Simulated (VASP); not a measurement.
# LaIn (Pm-3m) in VASP: notebook, part 2 of 2

VASP 6.6.1.

## 3. Single point, PBEsol

This run uses another cell than the first one, of 31.73 Å³/atom.

INCAR reads:

```
PREC = Accurate ; ENCUT = 520
EDIFF = 1E-7 ; ISMEAR = -1
SIGMA = 0.05 ; LREAL = False
LASPH = True ; NELM = 100
ALGO = Normal ; ISIF = 2
LWAVE = False ; LCHARG = False
GGA = PS ; NBANDS = 19
```

KPOINTS reads:

```
regular mesh
0
Gamma
  6 6 6
```

POSCAR reads:

```
LaIn
1.0
    3.9889164780      0.0000000000      0.0000000000
    0.0000000000      3.9889164780      0.0000000000
    0.0000000000      0.0000000000      3.9889164780
La In
1 1
Direct
    0.5000000000      0.5000000000      0.5000000000
    0.0000000000      0.0000000000      0.0000000000
```

Potentials or basis: VASP PAW PBE potentials, release 64 (La, In_d).

On the command line:

```
> cat potpaw_PBE.64/La/POTCAR potpaw_PBE.64/In_d/POTCAR > POTCAR
> mpirun -np 1 vasp_std > vasp.out
```

OUTCAR:

```text
PREC = Accurate
   ENCUT = 520
   EDIFF = 1E-7
   ISMEAR = -1
   LREAL = False
   LASPH = True
   NELM = 100
   ISIF = 2
   GGA = PS

 ion  position               nearest neighbor table
   1  0.500  0.500  0.500-   2 3.45   2 3.45   2 3.45   2 3.45   2 3.45   2 3.45   2 3.45   2 3.45

   2  0.000  0.000  0.000-   1 3.45   1 3.45   1 3.45   1 3.45   1 3.45   1 3.45   1 3.45   1 3.45

  LATTYP: Found a simple cubic cell.
 ALAT       =     3.9889164780

  Lattice vectors:

 A1 = (   3.9889164780,   0.0000000000,   0.0000000000)
 A2 = (   0.0000000000,   3.9889164780,   0.0000000000)
 A3 = (   0.0000000000,   0.0000000000,   3.9889164780)

Analysis of symmetry for initial positions (statically):
=====================================================================
 Subroutine PRICEL returns:
 Original cell was already a primitive cell.

 Routine SETGRP: Setting up the symmetry group for a
 simple cubic supercell.

 Subroutine GETGRP returns: Found 48 space group operations
 (whereof 48 operations were pure point group operations)
 out of a pool of 48 trial point group operations.

The static configuration has the point symmetry O_h .

Analysis of symmetry for dynamics (positions and initial velocities):
=====================================================================
 Subroutine PRICEL returns:
 Original cell was already a primitive cell.

 Routine SETGRP: Setting up the symmetry group for a
 simple cubic supercell.

 Subroutine GETGRP returns: Found 48 space group operations
 (whereof 48 operations were pure point group operations)
 out of a pool of 48 trial point group operations.

The dynamic configuration has the point symmetry O_h .

 Subroutine INISYM returns: Found 48 space group operations
 (whereof 48 operations are pure point group operations),
 and found     1 'primitive' translations

----------------------------------------------------------------------------------------

                                     Primitive cell

  volume of cell :      63.4695

  direct lattice vectors                    reciprocal lattice vectors
     3.988916478  0.000000000  0.000000000     0.250694645  0.000000000  0.000000000
     0.000000000  3.988916478  0.000000000     0.000000000  0.250694645  0.000000000
     0.000000000  0.000000000  3.988916478     0.000000000  0.000000000  0.250694645

  length of vectors
     3.988916478  3.988916478  3.988916478     0.250694645  0.250694645  0.250694645

  position of ions in fractional coordinates (direct lattice)
     0.500000000  0.500000000  0.500000000
     0.000000000  0.000000000  0.000000000

  ion indices of the primitive-cell ions
   primitive index   ion index
                 1           1
                 2           2

----------------------------------------------------------------------------------------

 KPOINTS: regular mesh

Automatic generation of k-mesh.
 Grid dimensions read from file:
 generate k-points for:    6    6    6

 Generating k-lattice:

  Cartesian coordinates                     Fractional coordinates (reciprocal lattice)
     0.041782441  0.000000000  0.000000000     0.166666667  0.000000000  0.000000000
     0.000000000  0.041782441  0.000000000     0.000000000  0.166666667  0.000000000
     0.000000000  0.000000000  0.041782441     0.000000000  0.000000000  0.166666667

  Length of vectors
     0.041782441  0.041782441  0.041782441

  Shift w.r.t. Gamma in fractional coordinates (k-lattice)
     0.000000000  0.000000000  0.000000000

 Subroutine IBZKPT returns following result:
 ===========================================

 Found     20 irreducible k-points:

 Following reciprocal coordinates:
            Coordinates               Weight
  0.000000  0.000000  0.000000      1.000000
  0.166667  0.000000  0.000000      6.000000
  0.333333  0.000000  0.000000      6.000000
  0.500000  0.000000  0.000000      3.000000
  0.166667  0.166667  0.000000     12.000000
  0.333333  0.166667  0.000000     24.000000
[... 12 lines left out ...]
  0.500000  0.500000  0.333333      6.000000
  0.500000  0.500000  0.500000      1.000000
   k-points           NKPTS =     20   k-points in BZ     NKDIM =     20   number of bands    NBANDS=     19
   number of dos      NEDOS =    301   number of ions     NIONS =      2
   total plane-waves  NPLWV =  27000
   dimension x,y,z NGX =    30 NGY =   30 NGZ =   30
   dimension x,y,z NGXF=    60 NGYF=   60 NGZF=   60
   ions per type =               1   1
   NGX,Y,Z   is equivalent  to a cutoff of  12.50, 12.50, 12.50 a.u.
   NGXF,Y,Z  is equivalent  to a cutoff of  25.01, 25.01, 25.01 a.u.
 SYSTEM =  unknown system
   PREC   = accura    normal or accurate (medium, high low for compatibility)
   ISTART =      0    job   : 0-new  1-cont  2-samecut
   ICHARG =      2    charge: 1-file 2-atom 10-const
   ISPIN  =      1    spin polarized calculation?
   LNONCOLLINEAR =      F non collinear calculations
   LSORBIT =      F    spin-orbit coupling
   LASPH  =      T    aspherical Exc in radial PAW
   ENCUT  =  520.0 eV  38.22 Ry    6.18 a.u.   7.42  7.42  7.42*2*pi/ulx,y,z
   NELM   =    100;   NELMIN=  2; NELMDL= -5     # of ELM steps
   EDIFF  = 0.1E-06   stopping-criterion for ELM
   LREAL  =      F    real-space projection
   EDIFFG = 0.1E-05   stopping-criterion for IOM
   NSW    =      0    number of steps for IOM
   IBRION =     -1    ionic relax: 0-MD 1-quasi-New 2-CG
   NFREE  =      0    steps in history (QN), initial steepest desc. (CG)
   ISIF   =      2    stress and relaxation
   ISYM   =      2    0-nonsym 1-usesym 2-fastsym
   POTIM  = 0.5000    time-step for ionic-motion
   TEBEG  =    0.0;   TEEND  =   0.0 temperature during run
   PSTRESS=    0.0 pullay stress
   NELECT =      24.0000    total number of electrons
   NUPDOWN=      -1.0000    fix difference up-down
   EMIN   =  10.00;   EMAX   =-10.00  energy-range for DOS
   EFERMI =   0.00;   METHOD = LEGACY
   ISMEAR =    -1;   SIGMA  =   0.05  broadening in eV -4-tet -1-fermi 0-gaus
   EFERMI_NEDOS =   21; number of points for ismear=-14 and -15
   IALGO  =     38    algorithm
   IMIX   =      4    mixing-type and parameters
     AMIX     =   0.40;   BMIX     =  1.00
     AMIX_MAG =   1.60;   BMIX_MAG =  1.00
  volume/ion in A,a.u.               =      31.73       214.16
  Fermi-wavevector in a.u.,A,eV,Ry     =   1.183833  2.237119 19.068016  1.401460
  Thomas-Fermi vector in A             =   2.320059
   LORBIT       =      0    0 simple, 1 ext, 2 COOP (PROOUT), +10 PAW based schemes
   GGA     = PS    functional components
   LHFCALC =     F    Hartree Fock is set to
   AEXX    =    0.0000 exact exchange contribution
   IVDW    =     0    specifies the selected vdW correction
   LEPSILON=     F    determine dielectric tensor
   LRPA    =     F    only Hartree local field effects (RPA)
 non-spin polarized calculation
  energy-cutoff  :      520.00
  volume of cell :       63.47
 maximum number of plane-waves:      1743
 NGX is ok and might be reduce to    30
   NGX = 15   NGY = 15   NGZ = 15

 number of electron      24.0000010 magnetization

 Free energy of the ion-electron system (eV)
  ---------------------------------------------------
  ext. energy  EPLUGINS =         0.00000000
  ---------------------------------------------------
  free energy    TOTEN  =        -9.32841644 eV

  energy without entropy =       -9.31521879  energy(sigma->0) =       -9.32181762

 E-fermi :   7.4689     XC(G=0):  -9.9686

 val. band max:        7.4413691737   @ k =   0.5000   0.3333   0.3333
 cond. band min:       7.4701383267   @ k =   0.5000   0.5000   0.0000
 fundamental gap:      0.0287691531
 Fermi energy:         7.4688703969

 k-point     1 :       0.0000    0.0000    0.0000
  band No.  band energies     occupation
      1     -25.4959      2.00000
      2      -8.9864      2.00000
      3      -8.9864      2.00000
      4      -8.9864      2.00000
      5      -6.6204      2.00000
      6      -6.6204      2.00000
[... 11 lines left out ...]
     18       9.2035      0.00000
     19       9.3803      0.00000
[... 397 lines left out ...]
 k-point    20 :       0.5000    0.5000    0.5000
  band No.  band energies     occupation
      1     -25.4007      2.00000
      2      -9.3760      2.00000
      3      -9.3760      2.00000
      4      -9.3760      2.00000
      5      -6.5365      2.00000
      6      -6.5365      2.00000
[... 11 lines left out ...]
     18       9.4294      0.00000
     19       9.4294      0.00000

------------------------ aborting loop because EDIFF is reached ----------------------------------------

  FORCE on cell =-STRESS in cart. coord.  units (eV):
  Direction    XX          YY          ZZ          XY          YZ          ZX
  --------------------------------------------------------------------------------------
  -------------------------------------------------------------------------------------
  Total       -1.3334497     -1.3334497     -1.3334497      0.0000000     -0.0000000      0.0000000
  in kB      -33.6606425    -33.6606425    -33.6606425      0.0000000     -0.0000000      0.0000000
  external PRESSURE =     -33.6606425 kB  Pullay stress =       0.0000000 kB

 VOLUME and BASIS-vectors are now :
 -----------------------------------------------------------------------------
  energy-cutoff  :      520.00
  volume of cell :       63.47
      direct lattice vectors                 reciprocal lattice vectors
     3.988916478  0.000000000  0.000000000     0.250694645  0.000000000  0.000000000
     0.000000000  3.988916478  0.000000000     0.000000000  0.250694645  0.000000000
     0.000000000  0.000000000  3.988916478     0.000000000  0.000000000  0.250694645

 POSITION                                       TOTAL-FORCE (eV/Angst)
 -----------------------------------------------------------------------------------
      1.99446      1.99446      1.99446         0.000000      0.000000      0.000000
      0.00000      0.00000      0.00000         0.000000      0.000000      0.000000
 -----------------------------------------------------------------------------------
    total drift:                                0.000000     -0.000000     -0.000000

  FREE ENERGIE OF THE ION-ELECTRON SYSTEM (eV)
  ---------------------------------------------------
  free  energy   TOTEN  =        -9.3284164440 eV

  energy  without entropy=       -9.3152187914  energy(sigma->0) =       -9.32181762
```

OSZICAR:

```text
N       E                     dE             d eps       ncg     rms          rms(c)
DAV:   1     0.221906163539E+03    0.22191E+03   -0.99658E+03   784   0.179E+03
DAV:   2     0.182273057889E+02   -0.20368E+03   -0.19655E+03   896   0.312E+02
DAV:   3    -0.725827404488E+01   -0.25486E+02   -0.24757E+02   975   0.139E+02
DAV:   4    -0.932374314927E+01   -0.20655E+01   -0.20166E+01  1441   0.304E+01
DAV:   5    -0.944066812362E+01   -0.11692E+00   -0.11682E+00  1052   0.548E+00    0.354E+00
DAV:   6    -0.935055211344E+01    0.90116E-01   -0.48319E-01  1461   0.777E+00    0.151E+00
DAV:   7    -0.933071451629E+01    0.19838E-01   -0.41253E-02  1253   0.233E+00    0.625E-01
DAV:   8    -0.932769486151E+01    0.30197E-02   -0.14762E-02  1268   0.103E+00    0.992E-02
DAV:   9    -0.932794437639E+01   -0.24951E-03   -0.10355E-03  1413   0.225E-01    0.748E-02
DAV:  10    -0.932817786506E+01   -0.23349E-03   -0.52723E-04  1188   0.122E-01    0.509E-02
DAV:  11    -0.932838784276E+01   -0.20998E-03   -0.14544E-03  1151   0.192E-01    0.162E-02
DAV:  12    -0.932841392578E+01   -0.26083E-04   -0.22236E-04  1463   0.733E-02    0.122E-02
DAV:  13    -0.932841663043E+01   -0.27046E-05   -0.20586E-05  1236   0.205E-02    0.776E-03
DAV:  14    -0.932841642121E+01    0.20922E-06   -0.59421E-06  1367   0.132E-02    0.981E-04
DAV:  15    -0.932841642165E+01   -0.43929E-09   -0.12179E-06  1366   0.537E-03    0.390E-04
DAV:  16    -0.932841644395E+01   -0.22298E-07   -0.37866E-08   643   0.121E-03
   1 F= -.93284164E+01 E0= -.93218176E+01  d E =-.131977E-01
```

stdout:

```text
POSCAR found type information on POSCAR LaIn
 POSCAR found :  2 types and       2 ions
 scaLAPACK will be used
 -----------------------------------------------------------------------------
|                                                                             |
|                                                                             |
|     You enforced a specific xc type in the INCAR file but a different       |
|     I HOPE YOU KNOW WHAT YOU ARE DOING!                                     |
|                                                                             |
 -----------------------------------------------------------------------------

 LDA part: xc-table for (Slater+PW92), standard interpolation
 POSCAR, INCAR and KPOINTS ok, starting setup
 FFT: planning ... GRIDC
 FFT: planning ... GRID_SOFT
 FFT: planning ... GRID
 WAVECAR not read
 entering main loop
```

Run time: 42 s. Hardware: 1 thread of Intel Xeon Platinum 8259CL at 2.50GHz (Skylake/Cascade Lake), shared host; peak memory 0.19 GiB.

Results:

```
Free energy            : -9.3284 eV
Pressure               : -3.4 GPa
Band gap on the k mesh : zero (bands 12 and 13 overlap by 2.44 eV)
```

Levels at points of the mesh, in eV from the Fermi level:
```
           k point  band 10  band 11  band 12  band 13  band 14  band 15
(0.00, 0.00, 0.00)    -6.87    -0.42    -0.42     1.42     1.42     1.42
(0.50, 0.00, 0.00)    -4.82    -3.04     0.06     0.56     0.56     1.49
(0.50, 0.50, 0.00)    -5.10    -0.50    -0.50     0.00     1.48     1.68
(0.50, 0.50, 0.50)    -3.14    -2.32    -2.32    -2.32     1.74     1.74
```

Caveat: the cell stands under tension; the PAW data sets were made with another functional, which shifts forces and pressure a little; spin-orbit coupling is left out, which moves the levels of the heavy elements.
